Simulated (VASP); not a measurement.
# Cu3Ni7N2 in VASP: reference runs

How does Cu3Ni7N2 come out in PBE? The cell is run as given.

All numbers are computed with VASP 6.6.1; they aren't measurements. Logs are shortened: lines on timing, memory, paths and dates and some standing lists are left out, and cuts for length are marked.

## 1. The cell of the first run

The cell holds a slab with vacuum, 12 atoms: a = 3.702 Å, b = 3.702 Å, c = 22.404 Å, α = 90.00°, β = 90.00°, γ = 90.00°.

## 2. Single point, PBE, collinear spin, ferromagnetic start (the (1 0 0) slab of CuNi3N, cut from the database cell, not relaxed)

INCAR

```
SYSTEM = Cu3Ni7N2
PREC = Accurate
ENCUT = 520
EDIFF = 1E-7
ISMEAR = -1
SIGMA = 0.05
LREAL = .False.
LASPH = .True.
NELM = 100
ALGO = Normal
ISIF = 2
LWAVE = .False.
LCHARG = .False.
ISPIN = 2
MAGMOM = 0.6 0.6 0.6 1 1 1 1 1 1 1 0 0
LORBIT = 11
LMAXMIX = 4
LDIPOL = .True.
IDIPOL = 3
DIPOL = 0.5 0.5 0.500
GGA = PE
NBANDS = 72
```

KPOINTS

```
Automatic mesh
0
Gamma
  7 7 1
  0 0 0
```

POSCAR

```
Cu3Ni7N2
1.0
    3.7021274633      0.0000000000      0.0000000000
    0.0000000000      3.7021274633      0.0000000000
    0.0000000000      0.0000000000     22.4042549266
Cu Ni N
3 7 2
Direct
    0.0000000000      0.0000000000      0.3347578406
    0.0000000000      0.0000000000      0.5000000000
    0.0000000000      0.0000000000      0.6652421594
    0.5000000000      0.5000000000      0.3347578406
    0.5000000000      0.0000000000      0.4173789203
    0.0000000000      0.5000000000      0.4173789203
    0.5000000000      0.5000000000      0.5000000000
    0.5000000000      0.0000000000      0.5826210797
    0.0000000000      0.5000000000      0.5826210797
    0.5000000000      0.5000000000      0.6652421594
    0.5000000000      0.5000000000      0.4173789203
    0.5000000000      0.5000000000      0.5826210797
```

Potentials or basis: VASP PAW PBE potentials, release 64 (Cu, Ni, N).

Run with:

```
cat potpaw_PBE.64/Cu/POTCAR potpaw_PBE.64/Ni/POTCAR potpaw_PBE.64/N/POTCAR > POTCAR
mpirun -np 1 vasp_std > vasp.out
```

OUTCAR:

```text
SYSTEM = Cu3Ni7N2
   PREC = Accurate
   ENCUT = 520
   EDIFF = 1E-7
   ISMEAR = -1
   LREAL = .False.
   LASPH = .True.
   NELM = 100
   ISIF = 2
   ISPIN = 2
   LORBIT = 11
   GGA = PE

 ion  position               nearest neighbor table
   1  0.000  0.000  0.335-   4 2.62   4 2.62   4 2.62   4 2.62   6 2.62   6 2.62   5 2.62   5 2.62

   2  0.000  0.000  0.500-   7 2.62   7 2.62   7 2.62   7 2.62   9 2.62   6 2.62   6 2.62   9 2.62
                             5 2.62   5 2.62   8 2.62   8 2.62
   3  0.000  0.000  0.665-  10 2.62  10 2.62  10 2.62  10 2.62   9 2.62   8 2.62   8 2.62   9 2.62

   4  0.500  0.500  0.335-  11 1.85   1 2.62   1 2.62   1 2.62   1 2.62   5 2.62   5 2.62   6 2.62
                             6 2.62
   5  0.500  0.000  0.417-  11 1.85  11 1.85   6 2.62   6 2.62   6 2.62   6 2.62   2 2.62   2 2.62
                             7 2.62   7 2.62   1 2.62   4 2.62   1 2.62   4 2.62
   6  0.000  0.500  0.417-  11 1.85  11 1.85   5 2.62   5 2.62   5 2.62   5 2.62   2 2.62   7 2.62
                             2 2.62   7 2.62   1 2.62   4 2.62   1 2.62   4 2.62
   7  0.500  0.500  0.500-  11 1.85  12 1.85   2 2.62   2 2.62   2 2.62   2 2.62   6 2.62   8 2.62
                             5 2.62   8 2.62   9 2.62   6 2.62   9 2.62   5 2.62
   8  0.500  0.000  0.583-  12 1.85  12 1.85   9 2.62   9 2.62   9 2.62   9 2.62   7 2.62   2 2.62
                             7 2.62   2 2.62   3 2.62   3 2.62  10 2.62  10 2.62
   9  0.000  0.500  0.583-  12 1.85  12 1.85   8 2.62   8 2.62   8 2.62   8 2.62   7 2.62   7 2.62
                             2 2.62   2 2.62   3 2.62  10 2.62   3 2.62  10 2.62
  10  0.500  0.500  0.665-  12 1.85   3 2.62   3 2.62   3 2.62   3 2.62   8 2.62   8 2.62   9 2.62
                             9 2.62
  11  0.500  0.500  0.417-   5 1.85   6 1.85   5 1.85   6 1.85   7 1.85   4 1.85
  12  0.500  0.500  0.583-   8 1.85   9 1.85   8 1.85   9 1.85   7 1.85  10 1.85

  LATTYP: Found a simple tetragonal cell.
 ALAT       =     3.7021274633
 C/A-ratio  =     6.0517243527

  Lattice vectors:

 A1 = (   3.7021274633,   0.0000000000,   0.0000000000)
 A2 = (   0.0000000000,   3.7021274633,   0.0000000000)
 A3 = (   0.0000000000,   0.0000000000,  22.4042549266)

Analysis of symmetry for initial positions (statically):
=====================================================================
 Subroutine PRICEL returns:
 Original cell was already a primitive cell.

 Routine SETGRP: Setting up the symmetry group for a
 simple tetragonal supercell.

 Subroutine GETGRP returns: Found 16 space group operations
 (whereof 16 operations were pure point group operations)
 out of a pool of 16 trial point group operations.

The static configuration has the point symmetry D_4h.

Analysis of symmetry for dynamics (positions and initial velocities):
=====================================================================
 Subroutine PRICEL returns:
 Original cell was already a primitive cell.

 Routine SETGRP: Setting up the symmetry group for a
 simple tetragonal supercell.

 Subroutine GETGRP returns: Found 16 space group operations
 (whereof 16 operations were pure point group operations)
 out of a pool of 16 trial point group operations.

The dynamic configuration has the point symmetry D_4h.

Analysis of structural, dynamic, and magnetic symmetry:
=====================================================================
 Subroutine PRICEL returns:
 Original cell was already a primitive cell.

 Routine SETGRP: Setting up the symmetry group for a
 simple tetragonal supercell.

 Subroutine GETGRP returns: Found 16 space group operations
 (whereof 16 operations were pure point group operations)
 out of a pool of 16 trial point group operations.

The overall configuration has the point symmetry D_4h.

 Subroutine INISYM returns: Found 16 space group operations
 (whereof 16 operations are pure point group operations),
 and found     1 'primitive' translations

----------------------------------------------------------------------------------------

                                     Primitive cell

  volume of cell :     307.0671

  direct lattice vectors                    reciprocal lattice vectors
     3.702127463  0.000000000  0.000000000     0.270114957  0.000000000  0.000000000
     0.000000000  3.702127463  0.000000000     0.000000000  0.270114957  0.000000000
[... 98 lines left out ...]
   POTIM  = 0.5000    time-step for ionic-motion
   TEBEG  =    0.0;   TEEND  =   0.0 temperature during run
   PSTRESS=    0.0 pullay stress
   NELECT =     113.0000    total number of electrons
   NUPDOWN=      -1.0000    fix difference up-down
   EMIN   =  10.00;   EMAX   =-10.00  energy-range for DOS
   EFERMI =   0.00;   METHOD = LEGACY
   ISMEAR =    -1;   SIGMA  =   0.05  broadening in eV -4-tet -1-fermi 0-gaus
   EFERMI_NEDOS =   21; number of points for ismear=-14 and -15
   IALGO  =     38    algorithm
   IMIX   =      4    mixing-type and parameters
     AMIX     =   0.40;   BMIX     =  1.00
     AMIX_MAG =   1.60;   BMIX_MAG =  1.00
  volume/ion in A,a.u.               =      25.59       172.68
  Fermi-wavevector in a.u.,A,eV,Ry     =   1.173158  2.216947 18.725699  1.376300
  Thomas-Fermi vector in A             =   2.309576
   LORBIT       =     11    0 simple, 1 ext, 2 COOP (PROOUT), +10 PAW based schemes
   GGA     = PE    functional components
   LHFCALC =     F    Hartree Fock is set to
   AEXX    =    0.0000 exact exchange contribution
   IVDW    =     0    specifies the selected vdW correction
   LEPSILON=     F    determine dielectric tensor
   LRPA    =     F    only Hartree local field effects (RPA)
 spin polarized calculation
  energy-cutoff  :      520.00
  volume of cell :      307.07
 maximum number of plane-waves:      8300
 NGX is ok and might be reduce to    28
   NGX = 13   NGY = 13   NGZ = 83

 number of electron     112.9999970 magnetization       0.0000106

 number of electron     112.9999970 magnetization      -0.0000226

 dipolmoment           0.000000      0.000000     -0.000000 electrons x Angstroem

 Free energy of the ion-electron system (eV)
  ---------------------------------------------------
  ext. energy  EPLUGINS =         0.00000000
  ---------------------------------------------------
  free energy    TOTEN  =       -62.77271771 eV

  energy without entropy =      -62.67930233  energy(sigma->0) =      -62.72601002

 E-fermi :   0.8581     XC(G=0):  -6.1656

 val. band max:        0.8572401590   @ k =   0.4286   0.2857   0.0000
 cond. band min:       0.8842684273   @ k =   0.1429   0.0000   0.0000
 fundamental gap:      0.0270282682
 Fermi energy:         0.8581395048

 spin component 1

 k-point     1 :       0.0000    0.0000    0.0000
  band No.  band energies     occupation
      1     -16.7362      1.00000
      2     -16.4707      1.00000
      3      -6.9568      1.00000
      4      -5.7175      1.00000
      5      -5.7091      1.00000
      6      -4.9361      1.00000
[... 699 lines left out ...]
     67       4.6398      0.00000
     68       5.0278      0.00000
 Fermi energy:         0.8581395048

 spin component 2

 k-point     1 :       0.0000    0.0000    0.0000
  band No.  band energies     occupation
      1     -16.7362      1.00000
      2     -16.4707      1.00000
      3      -6.9568      1.00000
      4      -5.7175      1.00000
      5      -5.7091      1.00000
      6      -4.9361      1.00000
[... 699 lines left out ...]
     67       4.6398      0.00000
     68       5.0278      0.00000
 [bands above 68 left out]

------------------------ aborting loop because EDIFF is reached ----------------------------------------

 vacuum level on the upper side and lower side of the slab       (xc-potential included)        -0.118        -0.118

  FORCE on cell =-STRESS in cart. coord.  units (eV):
  Direction    XX          YY          ZZ          XY          YZ          ZX
  --------------------------------------------------------------------------------------
  -------------------------------------------------------------------------------------
  Total       -0.0977209     -0.0977209      1.1078632      0.0000000      0.0000000     -0.0000000
  in kB       -0.5098761     -0.5098761      5.7804746      0.0000000      0.0000000     -0.0000000
  external PRESSURE =       1.5869075 kB  Pullay stress =       0.0000000 kB

 VOLUME and BASIS-vectors are now :
 -----------------------------------------------------------------------------
  energy-cutoff  :      520.00
  volume of cell :      307.07
      direct lattice vectors                 reciprocal lattice vectors
     3.702127463  0.000000000  0.000000000     0.270114957  0.000000000  0.000000000
     0.000000000  3.702127463  0.000000000     0.000000000  0.270114957  0.000000000
     0.000000000  0.000000000 22.404254927     0.000000000  0.000000000  0.044634379

 POSITION                                       TOTAL-FORCE (eV/Angst)
 -----------------------------------------------------------------------------------
      0.00000      0.00000      7.50000        -0.000000      0.000000     -0.002785
      0.00000      0.00000     11.20213        -0.000000      0.000000      0.000000
      0.00000      0.00000     14.90425        -0.000000      0.000000      0.002785
      1.85106      1.85106      7.50000         0.000000     -0.000000      0.306920
      1.85106      0.00000      9.35106         0.000000      0.000000     -0.027276
      0.00000      1.85106      9.35106         0.000000     -0.000000     -0.027276
      1.85106      1.85106     11.20213        -0.000000      0.000000      0.000000
      1.85106      0.00000     13.05319         0.000000      0.000000      0.027276
      0.00000      1.85106     13.05319        -0.000000     -0.000000      0.027276
      1.85106      1.85106     14.90425        -0.000000     -0.000000     -0.306920
      1.85106      1.85106      9.35106         0.000000      0.000000     -0.860265
      1.85106      1.85106     13.05319        -0.000000      0.000000      0.860265
 -----------------------------------------------------------------------------------
    total drift:                                0.000000      0.000000      0.000000

  FREE ENERGIE OF THE ION-ELECTRON SYSTEM (eV)
  ---------------------------------------------------
  free  energy   TOTEN  =       -62.7727177126 eV

  energy  without entropy=      -62.6793023285  energy(sigma->0) =      -62.72601002

 vacuum level on the upper side and lower side of the slab         5.334         5.334

 total charge

# of ion       s       p       d       tot
------------------------------------------
    1        0.412   0.234   9.230   9.877
    2        0.409   0.334   9.225   9.967
    3        0.412   0.234   9.230   9.877
    4        0.401   0.346   8.435   9.182
    5        0.445   0.587   8.454   9.486
    6        0.445   0.587   8.454   9.486
    7        0.441   0.581   8.473   9.495
    8        0.445   0.587   8.454   9.486
    9        0.445   0.587   8.454   9.486
   10        0.401   0.346   8.435   9.182
   11        1.245   2.509   0.000   3.754
   12        1.245   2.509   0.000   3.754
--------------------------------------------------
tot          6.747   9.441  86.842 103.030

 magnetization (x)

# of ion       s       p       d       tot
------------------------------------------
    1        0.000   0.000  -0.000   0.000
    2        0.000   0.000   0.000   0.000
    3        0.000   0.000  -0.000   0.000
    4       -0.000  -0.000  -0.000  -0.000
    5        0.000   0.000   0.000   0.000
    6        0.000   0.000   0.000   0.000
    7       -0.000   0.000  -0.000  -0.000
    8        0.000   0.000   0.000   0.000
    9        0.000   0.000   0.000   0.000
   10       -0.000  -0.000  -0.000  -0.000
   11        0.000  -0.000   0.000  -0.000
   12        0.000  -0.000   0.000  -0.000
--------------------------------------------------
tot          0.000   0.000  -0.000  -0.000
```

Run time: 20 min. Hardware: 1 thread of Intel Xeon Platinum 8488C (Sapphire Rapids), shared host; peak memory 0.63 GiB.

What came out:

```
Free energy                                           : -62.7727 eV
Largest force                                         : 0.860 eV/Å
Band gap on the k mesh                                : none (metal or under the smearing width)
Net moment                                            : 0.00 μB per cell
Valence electrons inside the program's atomic spheres : Cu 9.88, 9.97; Ni 9.18, 9.49; N 3.75
```

Forces in eV/Å, atoms in the order of the input:
```
Cu   0.000  0.000 -0.003
Cu   0.000  0.000  0.000
Cu   0.000  0.000  0.003
Ni   0.000  0.000  0.307
Ni   0.000  0.000 -0.027
Ni   0.000  0.000 -0.027
Ni   0.000  0.000  0.000
Ni   0.000  0.000  0.027
Ni   0.000  0.000  0.027
Ni   0.000  0.000 -0.307
N    0.000  0.000 -0.860
N    0.000  0.000  0.860
```
